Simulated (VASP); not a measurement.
# ZrZnF6 (Fm-3m) in VASP: single point with r2SCAN

Aim: the single point of ZrZnF6 with r2SCAN.

All numbers are computed with VASP 6.6.1; they aren't measurements. Logs are shortened: lines on timing, memory, paths and dates and some standing lists are left out, and cuts for length are marked.

**1. The cell of the first run**

It takes space group Fm-3m (No. 225, cubic). Conventional cell: a = 8.058 Å, b = 8.058 Å, c = 8.058 Å, α = 90.00°, β = 90.00°, γ = 90.00°. Zr (site symmetry m-3m) has 6 F at 2.01 Å within 2.7 Å. Zn (site symmetry m-3m) has 6 F at 2.02 Å within 2.7 Å. F (site symmetry 4mm) has 1 Zr at 2.01 Å and 1 Zn at 2.02 Å within 2.7 Å.

**2. Single point, r2SCAN**

POSCAR reads:

```
ZrZnF6
1.0
    0.0000000000      4.0288961000      4.0288961000
    4.0288961000      0.0000000000      4.0288961000
    4.0288961000      4.0288961000      0.0000000000
Zr Zn F
1 1 6
Direct
    0.0000000000      0.0000000000      0.0000000000
    0.5000000000      0.5000000000      0.5000000000
    0.7501398600      0.2498601400      0.2498601400
    0.2498601400      0.7501398600      0.7501398600
    0.2498601400      0.7501398600      0.2498601400
    0.7501398600      0.2498601400      0.7501398600
    0.2498601400      0.2498601400      0.7501398600
    0.7501398600      0.7501398600      0.2498601400
```

INCAR.step1 reads:

```
SYSTEM = ZrZnF6
PREC     = Accurate       ! precision mode
ENCUT    = 660            ! plane-wave cutoff, eV
ISMEAR   = 0              ! smearing method
SIGMA    = 0.1            ! smearing width, eV
LREAL    = .False.        ! projectors in reciprocal space
LASPH    = .True.         ! aspherical terms in the spheres
NELM     = 120            ! most SCF steps
NBANDS   = 43             ! bands
GGA      = PE             ! functional
ALGO     = Normal         ! electronic algorithm
EDIFF    = 1E-5           ! SCF threshold, eV
LWAVE    = .True.         ! write WAVECAR
LCHARG   = .False.        ! write CHGCAR
GGA_COMPAT= .False.
```

INCAR.step2 reads:

```
SYSTEM = ZrZnF6
PREC     = Accurate       ! precision mode
ENCUT    = 660            ! plane-wave cutoff, eV
EDIFF    = 1E-6           ! SCF threshold, eV
ISMEAR   = 0              ! smearing method
SIGMA    = 0.1            ! smearing width, eV
LREAL    = .False.        ! projectors in reciprocal space
LASPH    = .True.         ! aspherical terms in the spheres
NELM     = 120            ! most SCF steps
ALGO     = Normal         ! electronic algorithm
ISIF     = 2              ! what is computed and relaxed
LWAVE    = .False.        ! write WAVECAR
LCHARG   = .True.         ! write CHGCAR
METAGGA  = R2SCAN         ! meta-GGA
LMIXTAU  = .True.       
LELF     = .True.         ! ELF
LVHAR    = .True.       
NBANDS   = 43             ! bands
ISTART   = 1            
GGA_COMPAT= .False.
```

KPOINTS reads:

```
Automatic mesh
0
Gamma
  4 4 4
  0 0 0
```

Potentials or basis: VASP PAW PBE potentials, release 64 (Zr_sv, Zn, F).

Command:

```bash
$ cat potpaw_PBE.64/Zr_sv/POTCAR potpaw_PBE.64/Zn/POTCAR potpaw_PBE.64/F/POTCAR > POTCAR
$ cp INCAR.step1 INCAR
$ mpirun -np 1 vasp_std > vasp.out
$ cp INCAR.step2 INCAR
$ mpirun -np 1 vasp_std > vasp.out
```

OUTCAR:

```text
SYSTEM = ZrZnF6
   PREC = Accurate
   ENCUT = 660
   EDIFF = 1E-6
   ISMEAR = 0
   LREAL = .False.
   LASPH = .True.
   NELM = 120
   ISIF = 2
   METAGGA = R2SCAN
   ISTART = 1

 ion  position               nearest neighbor table
   1  0.000  0.000  0.000-   3 2.01   4 2.01   5 2.01   6 2.01   7 2.01   8 2.01
   2  0.500  0.500  0.500-   3 2.02   4 2.02   5 2.02   6 2.02   7 2.02   8 2.02
   3  0.750  0.250  0.250-   1 2.01   2 2.02
   4  0.250  0.750  0.750-   1 2.01   2 2.02
   5  0.250  0.750  0.250-   1 2.01   2 2.02
   6  0.750  0.250  0.750-   1 2.01   2 2.02
   7  0.250  0.250  0.750-   1 2.01   2 2.02
   8  0.750  0.750  0.250-   1 2.01   2 2.02

  LATTYP: Found a face centered cubic cell.
 ALAT       =     8.0577922000

  Lattice vectors:

 A1 = (   0.0000000000,   4.0288961000,   4.0288961000)
 A2 = (   4.0288961000,   0.0000000000,   4.0288961000)
 A3 = (   4.0288961000,   4.0288961000,   0.0000000000)

Analysis of symmetry for initial positions (statically):
=====================================================================
 Subroutine PRICEL returns:
 Original cell was already a primitive cell.

 Routine SETGRP: Setting up the symmetry group for a
 face centered cubic supercell.

 Subroutine GETGRP returns: Found 48 space group operations
 (whereof 48 operations were pure point group operations)
 out of a pool of 48 trial point group operations.

The static configuration has the point symmetry O_h .

Analysis of symmetry for dynamics (positions and initial velocities):
=====================================================================
 Subroutine PRICEL returns:
 Original cell was already a primitive cell.

 Routine SETGRP: Setting up the symmetry group for a
 face centered cubic supercell.

 Subroutine GETGRP returns: Found 48 space group operations
 (whereof 48 operations were pure point group operations)
 out of a pool of 48 trial point group operations.

The dynamic configuration has the point symmetry O_h .

 Subroutine INISYM returns: Found 48 space group operations
 (whereof 48 operations are pure point group operations),
 and found     1 'primitive' translations

----------------------------------------------------------------------------------------

                                     Primitive cell

  volume of cell :     130.7941

  direct lattice vectors                    reciprocal lattice vectors
     0.000000000  4.028896100  4.028896100    -0.124103473  0.124103473  0.124103473
     4.028896100  0.000000000  4.028896100     0.124103473 -0.124103473  0.124103473
     4.028896100  4.028896100  0.000000000     0.124103473  0.124103473 -0.124103473

  length of vectors
     5.697719506  5.697719506  5.697719506     0.214953521  0.214953521  0.214953521

  position of ions in fractional coordinates (direct lattice)
     0.000000000  0.000000000  0.000000000
     0.500000000  0.500000000  0.500000000
     0.750139860  0.249860140  0.249860140
     0.249860140  0.750139860  0.750139860
     0.249860140  0.750139860  0.249860140
     0.750139860  0.249860140  0.750139860
     0.249860140  0.249860140  0.750139860
     0.750139860  0.750139860  0.249860140

  ion indices of the primitive-cell ions
   primitive index   ion index
                 1           1
                 2           2
                 3           3
                 4           4
                 5           5
                 6           6
                 7           7
                 8           8

----------------------------------------------------------------------------------------

 KPOINTS: Automatic mesh

Automatic generation of k-mesh.
 Grid dimensions read from file:
 generate k-points for:    4    4    4

 Generating k-lattice:

  Cartesian coordinates                     Fractional coordinates (reciprocal lattice)
    -0.031025868  0.031025868  0.031025868     0.250000000  0.000000000  0.000000000
     0.031025868 -0.031025868  0.031025868     0.000000000  0.250000000  0.000000000
     0.031025868  0.031025868 -0.031025868     0.000000000  0.000000000  0.250000000

  Length of vectors
     0.053738380  0.053738380  0.053738380

  Shift w.r.t. Gamma in fractional coordinates (k-lattice)
     0.000000000  0.000000000  0.000000000

 Subroutine IBZKPT returns following result:
 ===========================================

 Found      8 irreducible k-points:

 Following reciprocal coordinates:
            Coordinates               Weight
  0.000000  0.000000  0.000000      1.000000
  0.250000  0.000000  0.000000      8.000000
  0.500000  0.000000  0.000000      4.000000
  0.250000  0.250000  0.000000      6.000000
  0.500000  0.250000  0.000000     24.000000
 -0.250000  0.250000  0.000000     12.000000
  0.500000  0.500000  0.000000      3.000000
 -0.250000  0.500000  0.250000      6.000000
   k-points           NKPTS =      8   k-points in BZ     NKDIM =      8   number of bands    NBANDS=     43
   number of dos      NEDOS =    301   number of ions     NIONS =      8
   total plane-waves  NPLWV = 110592
   dimension x,y,z NGX =    48 NGY =   48 NGZ =   48
   dimension x,y,z NGXF=    96 NGYF=   96 NGZF=   96
   ions per type =               1   1   6
   NGX,Y,Z   is equivalent  to a cutoff of  14.01, 14.01, 14.01 a.u.
   NGXF,Y,Z  is equivalent  to a cutoff of  28.01, 28.01, 28.01 a.u.
 SYSTEM =  ZrZnF6
   PREC   = accura    normal or accurate (medium, high low for compatibility)
   ISTART =      1    job   : 0-new  1-cont  2-samecut
   ICHARG =      0    charge: 1-file 2-atom 10-const
   ISPIN  =      1    spin polarized calculation?
   LNONCOLLINEAR =      F non collinear calculations
   LSORBIT =      F    spin-orbit coupling
   LASPH  =      T    aspherical Exc in radial PAW
   ENCUT  =  660.0 eV  48.51 Ry    6.96 a.u.  11.94 11.94 11.94*2*pi/ulx,y,z
   NELM   =    120;   NELMIN=  2; NELMDL=  0     # of ELM steps
   EDIFF  = 0.1E-05   stopping-criterion for ELM
   LREAL  =      F    real-space projection
   EDIFFG = 0.1E-04   stopping-criterion for IOM
   NSW    =      0    number of steps for IOM
   IBRION =     -1    ionic relax: 0-MD 1-quasi-New 2-CG
   NFREE  =      0    steps in history (QN), initial steepest desc. (CG)
   ISIF   =      2    stress and relaxation
   ISYM   =      2    0-nonsym 1-usesym 2-fastsym
   POTIM  = 0.5000    time-step for ionic-motion
   TEBEG  =    0.0;   TEEND  =   0.0 temperature during run
   PSTRESS=    0.0 pullay stress
   NELECT =      66.0000    total number of electrons
   NUPDOWN=      -1.0000    fix difference up-down
   EMIN   =  10.00;   EMAX   =-10.00  energy-range for DOS
   EFERMI =   0.00;   METHOD = LEGACY
   ISMEAR =     0;   SIGMA  =   0.10  broadening in eV -4-tet -1-fermi 0-gaus
   EFERMI_NEDOS =   21; number of points for ismear=-14 and -15
   IALGO  =     38    algorithm
   IMIX   =      4    mixing-type and parameters
     AMIX     =   0.40;   BMIX     =  1.00
     AMIX_MAG =   1.60;   BMIX_MAG =  1.00
  volume/ion in A,a.u.               =      16.35       110.33
  Fermi-wavevector in a.u.,A,eV,Ry     =   1.303347  2.462969 23.112401  1.698714
  Thomas-Fermi vector in A             =   2.434355
   LORBIT       =      0    0 simple, 1 ext, 2 COOP (PROOUT), +10 PAW based schemes
   METAGGA = R2SCAN    functional components
   LHFCALC =     F    Hartree Fock is set to
   AEXX    =    0.0000 exact exchange contribution
   IVDW    =     0    specifies the selected vdW correction
   LEPSILON=     F    determine dielectric tensor
   LRPA    =     F    only Hartree local field effects (RPA)
 non-spin polarized calculation
 Gauss-broadening in eV      SIGMA  =   0.10
  energy-cutoff  :      660.00
  volume of cell :      130.79
 maximum number of plane-waves:      5084
   NGX = 23   NGY = 23   NGZ = 23

 number of electron      65.9999972 magnetization

 Free energy of the ion-electron system (eV)
  ---------------------------------------------------
  ext. energy  EPLUGINS =         0.00000000
  ---------------------------------------------------
  free energy    TOTEN  =       -78.06969211 eV

  energy without entropy =      -78.06969211  energy(sigma->0) =      -78.06969211

 E-fermi :  -2.4025     XC(G=0):  -8.7013

 val. band max:       -2.9253360037   @ k =   0.5000   0.0000   0.0000
 cond. band min:       3.7930854099   @ k =   0.5000   0.0000   0.0000
 fundamental gap:      6.7184214136
 Fermi energy:        -2.4024926274

 k-point     1 :       0.0000    0.0000    0.0000
  band No.  band energies     occupation
      1     -51.3013      2.00000
      2     -29.2409      2.00000
      3     -29.2409      2.00000
      4     -29.2409      2.00000
      5     -25.1005      2.00000
      6     -24.8267      2.00000
[... 35 lines left out ...]
     42      11.1152      0.00000
     43      11.1152      0.00000

 k-point     2 :       0.2500    0.0000    0.0000
  band No.  band energies     occupation
      1     -51.3013      2.00000
      2     -29.2497      2.00000
      3     -29.2393      2.00000
      4     -29.2393      2.00000
      5     -25.0023      2.00000
      6     -24.8576      2.00000
[... 35 lines left out ...]
     42      10.5095      0.00000
     43      11.1656      0.00000

 k-point     3 :       0.5000    0.0000    0.0000
  band No.  band energies     occupation
      1     -51.3013      2.00000
      2     -29.2584      2.00000
      3     -29.2377      2.00000
      4     -29.2377      2.00000
      5     -24.8866      2.00000
      6     -24.8866      2.00000
[... 35 lines left out ...]
     42      11.4510      0.00000
     43      11.4599      0.00000

 k-point     4 :       0.2500    0.2500    0.0000
  band No.  band energies     occupation
      1     -51.3013      2.00000
      2     -29.2447      2.00000
      3     -29.2419      2.00000
      4     -29.2419      2.00000
      5     -25.0221      2.00000
      6     -24.8841      2.00000
[... 35 lines left out ...]
     42      10.1357      0.00000
     43      10.1357      0.00000

 k-point     5 :       0.5000    0.2500    0.0000
  band No.  band energies     occupation
      1     -51.3013      2.00000
      2     -29.2510      2.00000
      3     -29.2409      2.00000
      4     -29.2403      2.00000
      5     -25.0036      2.00000
      6     -24.8555      2.00000
[... 35 lines left out ...]
     42       9.7756      0.00000
     43      10.2270      0.00000

 k-point     6 :      -0.2500    0.2500    0.0000
  band No.  band energies     occupation
      1     -51.3013      2.00000
      2     -29.2516      2.00000
      3     -29.2429      2.00000
      4     -29.2377      2.00000
      5     -24.9322      2.00000
      6     -24.8866      2.00000
[... 35 lines left out ...]
     42       9.7930      0.00000
     43      11.0005      0.00000

 k-point     7 :       0.5000    0.5000    0.0000
  band No.  band energies     occupation
      1     -51.3013      2.00000
      2     -29.2449      2.00000
      3     -29.2429      2.00000
      4     -29.2429      2.00000
      5     -25.0979      2.00000
      6     -24.8223      2.00000
[... 35 lines left out ...]
     42       9.6417      0.00000
     43       9.6417      0.00000

 k-point     8 :      -0.2500    0.5000    0.2500
  band No.  band energies     occupation
      1     -51.3013      2.00000
      2     -29.2446      2.00000
      3     -29.2439      2.00000
      4     -29.2439      2.00000
      5     -25.0212      2.00000
      6     -24.8843      2.00000
[... 35 lines left out ...]
     42       9.1181      0.00000
     43      10.7248      0.00000

------------------------ aborting loop because EDIFF is reached ----------------------------------------

  FORCE on cell =-STRESS in cart. coord.  units (eV):
  Direction    XX          YY          ZZ          XY          YZ          ZX
  --------------------------------------------------------------------------------------
  -------------------------------------------------------------------------------------
  Total       -0.0707016     -0.0707016     -0.0707016      0.0000000      0.0000000      0.0000000
  in kB       -0.8660668     -0.8660668     -0.8660668      0.0000000      0.0000000      0.0000000
  external PRESSURE =      -0.8660668 kB  Pullay stress =       0.0000000 kB

 VOLUME and BASIS-vectors are now :
 -----------------------------------------------------------------------------
  energy-cutoff  :      660.00
  volume of cell :      130.79
      direct lattice vectors                 reciprocal lattice vectors
     0.000000000  4.028896100  4.028896100    -0.124103473  0.124103473  0.124103473
     4.028896100  0.000000000  4.028896100     0.124103473 -0.124103473  0.124103473
     4.028896100  4.028896100  0.000000000     0.124103473  0.124103473 -0.124103473

 POSITION                                       TOTAL-FORCE (eV/Angst)
 -----------------------------------------------------------------------------------
      0.00000      0.00000      0.00000         0.000000      0.000000     -0.000000
      4.02890      4.02890      4.02890         0.000000      0.000000     -0.000000
      2.01332      4.02890      4.02890         0.001082      0.000000     -0.000000
      6.04447      4.02890      4.02890        -0.001082      0.000000     -0.000000
      4.02890      2.01332      4.02890         0.000000      0.001082     -0.000000
      4.02890      6.04447      4.02890         0.000000     -0.001082     -0.000000
      4.02890      4.02890      2.01332         0.000000      0.000000      0.001082
      4.02890      4.02890      6.04447         0.000000      0.000000     -0.001082
 -----------------------------------------------------------------------------------
    total drift:                               -0.000000     -0.000000     -0.000000

  FREE ENERGIE OF THE ION-ELECTRON SYSTEM (eV)
  ---------------------------------------------------
  free  energy   TOTEN  =       -78.0696921054 eV

  energy  without entropy=      -78.0696921054  energy(sigma->0) =      -78.06969211
```

Run time: 4.9 min. Hardware: 1 thread of Intel Xeon Platinum 8488C (Sapphire Rapids), shared host; peak memory 0.39 GiB.

What came out:

- Free energy: -78.0697 eV
- Pressure: -0.1 GPa
- Band gap on the k mesh: 6.72 eV

Levels at points of the mesh, in eV from the valence-band top:
```
           k point  band 31  band 32  band 33  band 34  band 35  band 36
(0.00, 0.00, 0.00)    -0.91    -0.81    -0.81     6.74     6.74     6.74
(0.50, 0.00, 0.00)    -1.17     0.00     0.00     6.72     6.81     6.81
(0.50, 0.50, 0.00)    -0.92    -0.81    -0.55     6.75     6.89     6.89
```

Caveat: the PAW data sets were made with another functional, which shifts forces and pressure a little.
